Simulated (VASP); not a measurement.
# ScCl (R-3m) in VASP: single point with PBEsol

Aim: the single point of ScCl with PBEsol.

Everything below comes from runs of VASP 6.6.1. Logs are shortened: lines on timing, memory, paths and dates and some standing lists are left out, and cuts for length are marked.

## (1) The cell of the first run

It takes space group R-3m (No. 166, trigonal). Conventional cell: a = 3.473 Å, b = 3.473 Å, c = 26.710 Å, α = 90.00°, β = 90.00°, γ = 120.00°. Sc (site symmetry 3m) has 3 Cl at 2.59 Å and 9 Sc at 3.21 to 3.47 Å within 3.5 Å. Within 3.5 Å of Cl (site symmetry 3m) lie 3 Sc at 2.59 Å and 6 Cl at 3.47 Å.

## (2) Single point, PBEsol

INCAR

```
PREC = Accurate
ENCUT = 500
EDIFF = 1E-6
ISMEAR = 0
SIGMA = 0.1
LREAL = F
LASPH = T
NELM = 120
ALGO = Normal
ISIF = 2
LWAVE = F
LCHARG = T
GGA = PS
LELF = T
LVHAR = T
NBANDS = 26
GGA_COMPAT = F
```

KPOINTS

```
regular mesh
0
Gamma
  6 6 6
```

POSCAR

```
ScCl
1.0
    1.7365008168      1.0025692140      8.9033300000
   -1.7365008168      1.0025692140      8.9033300000
    0.0000000000     -2.0051384281      8.9033300000
Sc Cl
2 2
Direct
    0.2137000000      0.2137000000      0.2137000000
    0.7863000000      0.7863000000      0.7863000000
    0.3914000000      0.3914000000      0.3914000000
    0.6086000000      0.6086000000      0.6086000000
```

Potentials or basis: VASP PAW PBE potentials, release 64 (Sc_sv, Cl).

On the command line:

```sh
cat potpaw_PBE.64/Sc_sv/POTCAR potpaw_PBE.64/Cl/POTCAR > POTCAR
mpirun -np 1 vasp_std > vasp.out
```

OUTCAR:

```text
PREC = Accurate
   ENCUT = 500
   EDIFF = 1E-6
   ISMEAR = 0
   LREAL = F
   LASPH = T
   NELM = 120
   ISIF = 2
   GGA = PS

 ion  position               nearest neighbor table
   1  0.214  0.214  0.214-   4 2.59   4 2.59   4 2.59   2 3.21   2 3.21   2 3.21
   2  0.786  0.786  0.786-   3 2.59   3 2.59   3 2.59   1 3.21   1 3.21   1 3.21
   3  0.391  0.391  0.391-   2 2.59   2 2.59   2 2.59
   4  0.609  0.609  0.609-   1 2.59   1 2.59   1 2.59

  LATTYP: Found a trigonal (rhomboedric) cell.
 ALAT       =     9.1263281337
 COS(alpha) =     0.9275917885

  Lattice vectors:

 A1 = (   1.7365008168,   1.0025692140,   8.9033300000)
 A2 = (  -1.7365008168,   1.0025692140,   8.9033300000)
 A3 = (   0.0000000000,  -2.0051384281,   8.9033300000)

Analysis of symmetry for initial positions (statically):
=====================================================================
 Subroutine PRICEL returns:
 Original cell was already a primitive cell.

 Routine SETGRP: Setting up the symmetry group for a
 trigonal (rhombohedral) supercell.

 Subroutine GETGRP returns: Found 12 space group operations
 (whereof 12 operations were pure point group operations)
 out of a pool of 12 trial point group operations.

The static configuration has the point symmetry D_3d.

Analysis of symmetry for dynamics (positions and initial velocities):
=====================================================================
 Subroutine PRICEL returns:
 Original cell was already a primitive cell.

 Routine SETGRP: Setting up the symmetry group for a
 trigonal (rhombohedral) supercell.

 Subroutine GETGRP returns: Found 12 space group operations
 (whereof 12 operations were pure point group operations)
 out of a pool of 12 trial point group operations.

The dynamic configuration has the point symmetry D_3d.

 Subroutine INISYM returns: Found 12 space group operations
 (whereof 12 operations are pure point group operations),
 and found     1 'primitive' translations

----------------------------------------------------------------------------------------

                                     Primitive cell

  volume of cell :      93.0022

  direct lattice vectors                    reciprocal lattice vectors
[... 88 lines left out ...]
   LASPH  =      T    aspherical Exc in radial PAW
   ENCUT  =  500.0 eV  36.75 Ry    6.06 a.u.  16.64 16.64 16.64*2*pi/ulx,y,z
   NELM   =    120;   NELMIN=  2; NELMDL= -5     # of ELM steps
   EDIFF  = 0.1E-05   stopping-criterion for ELM
   LREAL  =      F    real-space projection
   EDIFFG = 0.1E-04   stopping-criterion for IOM
   NSW    =      0    number of steps for IOM
   IBRION =     -1    ionic relax: 0-MD 1-quasi-New 2-CG
   NFREE  =      0    steps in history (QN), initial steepest desc. (CG)
   ISIF   =      2    stress and relaxation
   ISYM   =      2    0-nonsym 1-usesym 2-fastsym
   POTIM  = 0.5000    time-step for ionic-motion
   TEBEG  =    0.0;   TEEND  =   0.0 temperature during run
   PSTRESS=    0.0 pullay stress
   NELECT =      36.0000    total number of electrons
   NUPDOWN=      -1.0000    fix difference up-down
   EMIN   =  10.00;   EMAX   =-10.00  energy-range for DOS
   EFERMI =   0.00;   METHOD = LEGACY
   ISMEAR =     0;   SIGMA  =   0.10  broadening in eV -4-tet -1-fermi 0-gaus
   EFERMI_NEDOS =   21; number of points for ismear=-14 and -15
   IALGO  =     38    algorithm
   IMIX   =      4    mixing-type and parameters
     AMIX     =   0.40;   BMIX     =  1.00
     AMIX_MAG =   1.60;   BMIX_MAG =  1.00
  volume/ion in A,a.u.               =      23.25       156.90
  Fermi-wavevector in a.u.,A,eV,Ry     =   1.193103  2.254638 19.367825  1.423495
  Thomas-Fermi vector in A             =   2.329125
   LORBIT       =      0    0 simple, 1 ext, 2 COOP (PROOUT), +10 PAW based schemes
   GGA     = PS    functional components
   LHFCALC =     F    Hartree Fock is set to
   AEXX    =    0.0000 exact exchange contribution
   IVDW    =     0    specifies the selected vdW correction
   LEPSILON=     F    determine dielectric tensor
   LRPA    =     F    only Hartree local field effects (RPA)
 non-spin polarized calculation
 Gauss-broadening in eV      SIGMA  =   0.10
  energy-cutoff  :      500.00
  volume of cell :       93.00
 maximum number of plane-waves:      2390
 NGX is ok and might be reduce to    70
   NGX = 33   NGY = 33   NGZ = 33

 number of electron      35.9999998 magnetization

 Free energy of the ion-electron system (eV)
  ---------------------------------------------------
  ext. energy  EPLUGINS =         0.00000000
  ---------------------------------------------------
  free energy    TOTEN  =       -22.90486572 eV

  energy without entropy =      -22.84627624  energy(sigma->0) =      -22.87557098

 E-fermi :   3.7580     XC(G=0):  -9.5185

 val. band max:        3.7563570985   @ k =  -0.3333   0.5000   0.1667
 cond. band min:       3.7593507948   @ k =   0.3333   0.3333   0.3333
 fundamental gap:      0.0029936963
 Fermi energy:         3.7579582032

 k-point     1 :       0.0000    0.0000    0.0000
  band No.  band energies     occupation
      1     -45.7106      2.00000
      2     -45.6759      2.00000
      3     -24.5218      2.00000
      4     -24.3524      2.00000
      5     -24.3524      2.00000
      6     -24.3254      2.00000
[... 685 lines left out ...]
     25       7.1378      0.00000
     26       7.2890      0.00000

 [... further k-points ...]

------------------------ aborting loop because EDIFF is reached ----------------------------------------

  FORCE on cell =-STRESS in cart. coord.  units (eV):
  Direction    XX          YY          ZZ          XY          YZ          ZX
  --------------------------------------------------------------------------------------
  -------------------------------------------------------------------------------------
  Total       -0.9165491     -0.9165491     -0.9086244      0.0000000      0.0000000      0.0000000
  in kB      -15.7896765    -15.7896765    -15.6531557      0.0000000      0.0000000      0.0000000
  external PRESSURE =     -15.7441696 kB  Pullay stress =       0.0000000 kB

 VOLUME and BASIS-vectors are now :
 -----------------------------------------------------------------------------
  energy-cutoff  :      500.00
  volume of cell :       93.00
      direct lattice vectors                 reciprocal lattice vectors
     1.736500817  1.002569214  8.903330000     0.287935367  0.166239562  0.037439175
    -1.736500817  1.002569214  8.903330000    -0.287935367  0.166239562  0.037439175
     0.000000000 -2.005138428  8.903330000     0.000000000 -0.332479123  0.037439175

 POSITION                                       TOTAL-FORCE (eV/Angst)
 -----------------------------------------------------------------------------------
      0.00000     -0.00000      5.70792         0.000000     -0.000000      0.356383
      0.00000     -0.00000     21.00207         0.000000      0.000000     -0.356383
      0.00000     -0.00000     10.45429         0.000000     -0.000000      0.363398
      0.00000     -0.00000     16.25570         0.000000      0.000000     -0.363398
 -----------------------------------------------------------------------------------
    total drift:                               -0.000000     -0.000000      0.000000

  FREE ENERGIE OF THE ION-ELECTRON SYSTEM (eV)
  ---------------------------------------------------
  free  energy   TOTEN  =       -22.9048657175 eV

  energy  without entropy=      -22.8462762394  energy(sigma->0) =      -22.87557098
```

Run time: 8 min. Hardware: 1 thread of Intel Xeon (Emerald Rapids), shared host; peak memory 0.65 GiB.

What came out:

```yaml
Free_energy: -22.9049 eV
Pressure: -1.6 GPa
Largest_force: 0.363 eV/Å
Band_gap_on_the_k_mesh: zero (bands 18 and 19 overlap by 0.39 eV)
```

Forces on the atoms (eV/Å):
```
Sc   0.000  0.000  0.356
Sc   0.000  0.000 -0.356
Cl   0.000  0.000  0.363
Cl   0.000  0.000 -0.363
```

Caveat: the PAW data sets were made with another functional, which shifts forces and pressure a little.
